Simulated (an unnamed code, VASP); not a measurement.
# CrO2: VASP beside the unnamed code

Wanted: the spread between two codes on one cell, functional and k mesh.

Calculated with the unnamed code; plane waves, with VASP 6.6.1 beside it; single point at PBE, DFT+U and single point at PBE, DFT+U, spin-orbit coupling.

In doubt: warnings of the run leave room for a lower electronic state, so energies may not be the lowest and differences between runs may mislead.

## (1) Set-up

Symmetry: P4_2/mnm, No. 136, tetragonal system. The conventional cell has a = 4.421 Å, b = 4.421 Å, c = 2.917 Å, α = 90.00°, β = 90.00°, γ = 90.00°. Nearest to Cr lie 6 O at 1.88 to 1.92 Å. Nearest to O lie 3 Cr at 1.88 to 1.92 Å. Farther neighbours and most contacts between anions are not listed.

## (2) the unnamed code: single point, PBE, DFT+U

The unnamed code runs on its default PAW (the set named soft_2) files.

A single point gives forces, pressure and levels at one fixed geometry, so differences don't come from the geometry; what else differs is listed under the comparison.

input.yaml reads:

```yaml
crystal:
  lattice:
    - [8.842, 0.0, 0.0]
    - [4.421, 4.421, 0.0]
    - [4.421, 0.0, 2.917]
  atoms:
    - { symbol: Cr, position: [0.0, 0.0, 0.0], spin: 3.0 }
    - { symbol: Cr, position: [0.5, 0.0, 0.0], spin: -3.0 }
    - { symbol: Cr, position: [0.75, 0.5, 0.5], spin: 3.0 }
    - { symbol: Cr, position: [0.25, 0.5, 0.5], spin: -3.0 }
    - { symbol: O, position: [0.0, 0.301, 0.0] }
    - { symbol: O, position: [0.5, 0.301, 0.0] }
    - { symbol: O, position: [0.449, 0.801, 0.5] }
    - { symbol: O, position: [0.949, 0.801, 0.5] }
    - { symbol: O, position: [0.0, 0.699, 0.0] }
    - { symbol: O, position: [0.5, 0.699, 0.0] }
    - { symbol: O, position: [0.051, 0.199, 0.5] }
    - { symbol: O, position: [0.551, 0.199, 0.5] }
hamiltonian:
  xc: pbe
  pseudopotentials: { kind: paw }
  hubbard: { sites: [{ species: Cr, l: d, u_eff: 3.5 }] }
magnetization:
  spin_polarized: true
kpoints:
  mp_grid: { grid: [7, 7, 14] }
scf:
  occupations: { method: fermi_dirac, width: 0.1 }
  n_extra_bands: 15
output:
  forces: true
  stress: true
  eigenvalues: true
```

Command:

```bash
$ dft run input.yaml --threads 4 --pin off --max-ram 9216MiB --backend cpu --events-out ev --progress --plain --runs-dir out
```

Numbers of over 12 decimals in the logs are rounded to 6 here.

Output:

```text
Cr: projections on atomic orbitals take those of the free atom [Ne] 3s2 3p6 3d5 4s1, of charge +0.00 (hamiltonian.pseudopotentials.projection_atoms); the dataset's partial waves leave at most 7.0e-7 of an orbital's norm unspanned inside its sphere
O: projections on atomic orbitals take those of the free atom [He] 2s2 2p4, of charge +0.00 (hamiltonian.pseudopotentials.projection_atoms); the dataset's partial waves leave at most 1.9e-8 of an orbital's norm unspanned inside its sphere
scf.n_extra_bands = 15 over 52 filled bands (N_el = 104.0): the run solves 67 bands
Engine: dft, x86_64-unknown-linux-gnu
Pseudopotentials: kind: paw
Pseudopotential: Cr, paw, valence charge 14, recommended cutoff 420 eV (normal), Cr.paw
Pseudopotential: O, paw, valence charge 6, recommended cutoff 420 eV (normal), O.paw
Functional definition: PBE
  parameter kappa = 0.804
  parameter beta = 0.066725
  exchange = pbe_x(kappa = kappa, mu = beta*pi^2/3)
  correlation = pbe_c(beta = beta)
Crystal: 12 atoms, lattice volume = 114.027 Å³
Basis set: ecut = 420 eV, 2209 PW (Γ), exchange–correlation on 120×90×72 points (8 copies of the dense FFT grid, shifted against one another)
Bands: 67, of which v1, the nominal top of the filled ones, is band 52 counted from 1 (51 counted from 0)
Symmetry: 8 space group operations
Space group: I41md (ITA 109), of the structure as read, at distance tolerance 4.8e-5 Å
Magnetic group: BNS 109.244 (UNI 904), of the structure as read, at distance tolerance 4.8e-5 Å
k-points: 80 of 686 (time reversal used)
Non-local potential: Cr, projectors of the file, l = 0: 3, l = 1: 2, l = 2: 3, l = 3: 1
Non-local potential: O, projectors of the file, l = 0: 2, l = 1: 2, l = 2: 1
PAW form: soft (Blöchl's): semilocal exchange-correlation on the pseudo side does not see the compensation charge
PAW one-centre angular grid: Cr, 590 points (default); XC on 64 Gauss nodes
PAW one-centre angular grid: O, 110 points (default); XC on 64 Gauss nodes
Initial density: superposition of atomic densities (chi_scale 0.1, normalization cell, long waves kept (reshape's long-wave potential 0.00 eV rms))
Starting moments: Σ|m| = 12 μB on 4 of 12 sites
Starting magnetic order: antiferromagnet; a translation exchanges its spin sublattices: spin-degenerate at every k-point
Initial wavefunctions: pseudopotential atomic-orbital guess
Functional: x = pbe(κ = 0.804, μ = 0.219515), c = pbe(β = 0.066725)
SCF iter   1: F=—  HF=-18037.426196 eV  |F-HF|=—  |Δ(HF+E_count)|=         —  Δρ=7.17e-2 (↑7.17e-2 ↓7.17e-2)  dr2=1.01e1  dr2_m=2.96e0  M=0.000 μB ∫|m|=10.599 μB  β_m=0.30  ethr=3.10e-3  ⟨swp⟩=5.0  Hψ=16837  notcnv=0  defer=97
preconditioner: auto → Kerker (q_TF=auto, 2.687 Å⁻¹)  [metal: Δε(μ)=0.029 eV  Ē_g=10.486 eV  σ=0.100 eV  W_gap=0.07  n_scr=42 (ndim 8)  ℏωp=29.5 eV  f_vac=0.000  D(μ)=5.43/eV (n_scr^D=46)]
spin=Collinear: Kerker preconditioning applied to the charge; magnetization (m = ρ↑ − ρ↓) channel mixes plain (no charge-response kernel on spin).
SCF iter   2: F=—  HF=-18038.587583 eV  |F-HF|=—  |Δ(HF+E_count)|=    1.16e0  Δρ=3.94e-2 (↑3.94e-2 ↓3.94e-2)  dr2=1.23e0  dr2_m=1.15e0  M=0.000 μB ∫|m|=10.998 μB  β_m=0.30  ethr=3.10e-3  ⟨swp⟩=2.7  Hψ=10037  notcnv=0  defer=240
SCF iter   3: F=—  HF=-18039.703950 eV  |F-HF|=—  |Δ(HF+E_count)|=    1.12e0  Δρ=2.86e-2 (↑2.86e-2 ↓2.86e-2)  dr2=4.38e-1  dr2_m=6.41e-1  M=0.000 μB ∫|m|=10.968 μB  β_m=0.30  ethr=1.18e-3  ⟨swp⟩=2.2  Hψ=7219  notcnv=0  defer=241
SCF iter   4: F=—  HF=-18040.339446 eV  |F-HF|=—  |Δ(HF+E_count)|=   6.35e-1  Δρ=1.90e-2 (↑1.90e-2 ↓1.90e-2)  dr2=7.17e-2  dr2_m=3.55e-1  M=0.000 μB ∫|m|=10.941 μB  β_m=0.30  ethr=4.21e-4  ⟨swp⟩=2.8  Hψ=10580  notcnv=0  defer=240
SCF iter   5: F=—  HF=-18040.694232 eV  |F-HF|=—  |Δ(HF+E_count)|=   3.55e-1  Δρ=1.59e-2 (↑1.59e-2 ↓1.59e-2)  dr2=3.70e-2  dr2_m=2.54e-1  M=0.000 μB ∫|m|=10.787 μB  β_m=0.30  ethr=6.90e-5  ⟨swp⟩=2.4  Hψ=8939  notcnv=0  defer=243
SCF iter   6: F=—  HF=-18040.907789 eV  |F-HF|=—  |Δ(HF+E_count)|=   2.14e-1  Δρ=1.17e-2 (↑1.17e-2 ↓1.17e-2)  dr2=1.21e-2  dr2_m=1.39e-1  M=0.000 μB ∫|m|=10.782 μB  β_m=0.30  ethr=3.56e-5  ⟨swp⟩=2.3  Hψ=10507  notcnv=0  defer=244
SCF iter   7: F=—  HF=-18041.038405 eV  |F-HF|=—  |Δ(HF+E_count)|=   1.31e-1  Δρ=1.02e-2 (↑1.02e-2 ↓1.02e-2)  dr2=1.52e-2  dr2_m=1.03e-1  M=0.000 μB ∫|m|=10.671 μB  β_m=0.30  ethr=1.16e-5  ⟨swp⟩=2.2  Hψ=10431  notcnv=0  defer=251
Mixer restart at iter 7: flushing history
spin-set hold released at iteration 7 (site moments contracting): the magnetisation degrees of freedom join the quasi-Newton model from the next iteration; the mixer history was flushed
SCF iter   8: F=—  HF=-18041.119115 eV  |F-HF|=—  |Δ(HF+E_count)|=   8.07e-2  Δρ=8.03e-3 (↑8.03e-3 ↓8.03e-3)  dr2=5.15e-3  dr2_m=6.50e-2  M=0.000 μB ∫|m|=10.623 μB  β_m=0.63  ethr=1.16e-5  ⟨swp⟩=2.1  Hψ=8751  notcnv=0  defer=250
SCF iter   9: F=—  HF=-18041.272081 eV  |F-HF|=—  |Δ(HF+E_count)|=   1.53e-1  Δρ=5.31e-3 (↑5.31e-3 ↓5.31e-3)  dr2=6.75e-2  dr2_m=1.24e-2  M=0.000 μB ∫|m|=10.294 μB  β_m=0.59  ethr=4.96e-6  ⟨swp⟩=3.0  Hψ=11430  notcnv=0  defer=252
[...]
greatest PAW one-centre occupation: 1.000 electrons in one spin orbital (limit 2), on the Cr atom at site 3 (counted from 0), in its partial waves of l = 0
Symmetry: 2 space group operations
k-points: 200 of 686 (time reversal used)
Initial density: read from a saved state, or passed on in memory by an earlier SCF of this step, an earlier step, the calling program or the single point that the run made first
Starting moments: Σ|m| = 12 μB on 4 of 12 sites; this step starts from the density that it was given
Initial wavefunctions: those read from a saved state, or passed on in memory by an earlier step or the calling program
the translation (0.5, 0, 0) carries every atom to within crystal.symmetry.tolerance of an atom of its element with the starting moment reversed, but both spin channels are solved: the run starts from a saved state that isn't shown to keep it, or this solve from the single point that its walk made first
iter 1 solved again at ethr=2.70e-11 eV; its pass at ethr=9.62e-7 eV (dr2=2.81e-8 eV) is discarded
SCF iter   1: F=—  HF=-18041.282772 eV  |F-HF|=—  |Δ(HF+E_count)|=         —  Δρ=2.60e-6 (↑2.60e-6 ↓2.60e-6)  dr2=2.81e-8  dr2_m=7.52e-10  M=-0.000 μB ∫|m|=9.966 μB  ethr=2.70e-11  ⟨swp⟩=1.0  Hψ=108178  notcnv=0
preconditioner: auto → Kerker (q_TF=auto, 2.687 Å⁻¹)  [metal: Δε(μ)=0.056 eV  Ē_g=9.881 eV  σ=0.100 eV  W_gap=0.14  n_scr=42 (ndim 8)  ℏωp=29.5 eV  f_vac=0.016  D(μ)=1.32/eV (n_scr^D=4)]
spin=Collinear: Kerker preconditioning applied to the charge; magnetization (m = ρ↑ − ρ↓) channel mixes plain (no charge-response kernel on spin).
SCF iter   2: F=—  HF=-18041.282772 eV  |F-HF|=—  |Δ(HF+E_count)|=   1.12e-7  Δρ=1.41e-5 (↑1.41e-5 ↓1.41e-5)  dr2=8.25e-7  dr2_m=1.46e-8  M=-0.000 μB ∫|m|=9.966 μB  β_m=0.30  ethr=2.70e-11  ⟨swp⟩=4.4  Hψ=65732  notcnv=0
SCF iter   3: F=-18041.282772 eV  HF=-18041.282772 eV  |F-HF|=2.43e-9  |Δ(HF+E_count)|=   1.13e-7  Δρ=1.23e-6 (↑1.23e-6 ↓1.23e-6)  dr2=2.71e-9  dr2_m=2.36e-10  M=0.000 μB ∫|m|=9.966 μB  ethr=2.70e-11  ⟨swp⟩=1.2  Hψ=82372  notcnv=0
SCF 2 converged in 3 iterations: F = -18041.282772 eV  dr2 = 2.71e-9
  greatest PAW one-centre occupation: 1.000 electrons in one spin orbital (limit 2), on the Cr atom at site 2 (counted from 0), in its partial waves of l = 0
WARN: an SCF from ferromagnetic starting moments (-3.00, -3.00, -3.00, -3.00, 0.00, 0.00, 0.00, 0.00, 0.00, 0.00, 0.00, 0.00 Bohr magnetons, atom by atom) was not made, by what the run has read of turns of its moments that order reads lower: the deck asks for what bars it, or types moments that do (magnetization.spin_polarized, in the input reference, names some of the keys), or the run goes by scf.lower_state_search: light, the default, which as a rule tries one only behind a close that has lost an order of both signs, or on which an open d or half-filled 4f shell of a PAW file has lost a moment that was set nearer to Hund's than to what is left; [rest of the remark cut]
SCF converged after 17 iterations
an eigenvalue changed by more than its tolerance at an iteration that met the thresholds in force, so the SCF went on 1 time: the last check found none over its tolerance
Magnetization: 0.0000 μB (52.0000 up, 52.0000 down)
Absolute magnetization: 9.9814 μB (∫|ρ↑−ρ↓|, with the PAW one-centre terms)
Spin contamination: 4.4562 ħ² per cell (⟨S²⟩ above its minimum at these occupations)
Per-site moments (μB) at R_I (Å): [(1.813962, 0.776294), (-1.813962, 0.776294), (1.813962, 0.776294), (-1.813962, 0.776294), (-0.089557, 0.776294), (0.089557, 0.776294), (-0.089557, 0.776294), (0.089557, 0.776294), (-0.089557, 0.776294), (0.089557, 0.776294), (-0.089557, 0.776294), (0.089557, 0.776294)]
Free energy (F): -18041.282772 eV
Harris-Foulkes:  -18041.282772 eV  (|F-HF|=2.19e-8)
Internal energy: -18041.227053 eV  (E = F + TS)
E sigma→0 (E₀):  -18041.254913 eV
Entropy (-TS):   -0.055719 eV (-4.643 meV/atom)
Fermi energy:    10.188290 eV
--- Per-component energies (eV) ---
  E_band       = -1019.441405
  E_kinetic    = 2756.196720
  E_local      = -8815.360428  (includes V_loc(G=0)·N_el)
  E_nonlocal   = 691.132784
  E_hartree    = 3517.696218
  E_xc         = -1144.353818
  E_vxc        = -1459.741027  (∫ρ·V_xc dr)
  E_hubbard    = 11.003700  (on-site DFT+U / exact-exchange correction)
  E_vhub       = -7.710422  (the Hubbard potential's part of the band-sum identity)
  E_paw        = -6033.279302  (= ΣΔE_a)
  E_vpaw       = -1219.384582  (= ΣTr[D̂ρ^β])
  E_aug_tail   = 0.021979  (compensation charges beyond the density's cutoff)
  E_ewald      = -9024.284905
  E_smearing   = -0.055719  (= −TS)
  E_closure    = -0.000000  (closes the sum)
  Σ components = -18041.282772   (vs F -18041.282772, Δ=0.00e0)
--- Forces (eV/Å), atoms counted from 1 ---
  atom   1  Cr     0.00000000     0.00000000    -0.24843893
  atom   2  Cr     0.00000000     0.00000000    -0.24843893
  atom   3  Cr     0.00000000    -0.00000000    -0.24843893
  atom   4  Cr     0.00000000    -0.00000000    -0.24843893
  atom   5  O     -0.33742391    -0.33742391     0.12422120
  atom   6  O     -0.33742391    -0.33742391     0.12422120
  atom   7  O      0.33742391    -0.33742391     0.12422120
  atom   8  O      0.33742391    -0.33742391     0.12422120
  atom   9  O      0.33742391     0.33742391     0.12422120
  atom  10  O      0.33742391     0.33742391     0.12422120
  atom  11  O     -0.33742391     0.33742391     0.12422120
  atom  12  O     -0.33742391     0.33742391     0.12422120
  max |Σ_I F_I| component: 1.38e-5 eV/Å
--- Stress (GPa, compression-positive) ---
        6.216072       0.000000      -0.000000
        0.000000       6.216072       0.000000
       -0.000000       0.000000      11.597548
  P = ⅓ Tr σ = 8.0099 GPa (80.099 kbar)
--- Band table (eV; the first three rows and the last of 160) ---
  k-point 0 ↑: bands = [... 48 lower, 9.4845, 9.6873, 9.6873, 9.9621, 10.1193, 10.9433, 12.5713, 12.7057, ... 11 higher]
  k-point 1 ↑: bands = [... 48 lower, 9.3409, 9.7726, 9.7726, 9.9828, 10.0763, 10.9892, 12.6030, 12.7313, ... 11 higher]
  k-point 2 ↑: bands = [... 48 lower, 9.0511, 9.8379, 9.8693, 9.8693, 10.1357, 11.1006, 12.6601, 12.8100, ... 11 higher]
  k-point 79 ↓: bands = [... 48 lower, 8.8321, 9.2758, 9.4557, 10.0120, 10.8135, 11.0052, 12.8741, 12.9492, ... 11 higher]
Occupation matrices written to <dir>
```

It took 49 s on 4 threads of Intel Xeon 6975P-C (Granite Rapids), shared host; peak memory 2.6 GiB; 3.2 min of CPU time.

Reading the cycles: dr2 is the Hartree energy of the density residual (eV), the measure of convergence; HF is the Harris–Foulkes estimate of the energy, which meets the free energy F at convergence.

The run ends at a pressure of 8.01 GPa, with forces up to 0.49 eV/Å.

(Continued in part 2 of 3.)

[Lines on the potential files, build, host, timing and source positions are cut from VASP's logs without a mark.]

[Logs are printed without paths, hosts, clocks, repeated set-up lines and the standing remarks that a program may print on its own settings, such as how far it seeks lower states.]

[Hosts, paths, dates, database ids (printed as entryN), source tags and the programs' standing remarks are cut or masked in the printed files.]
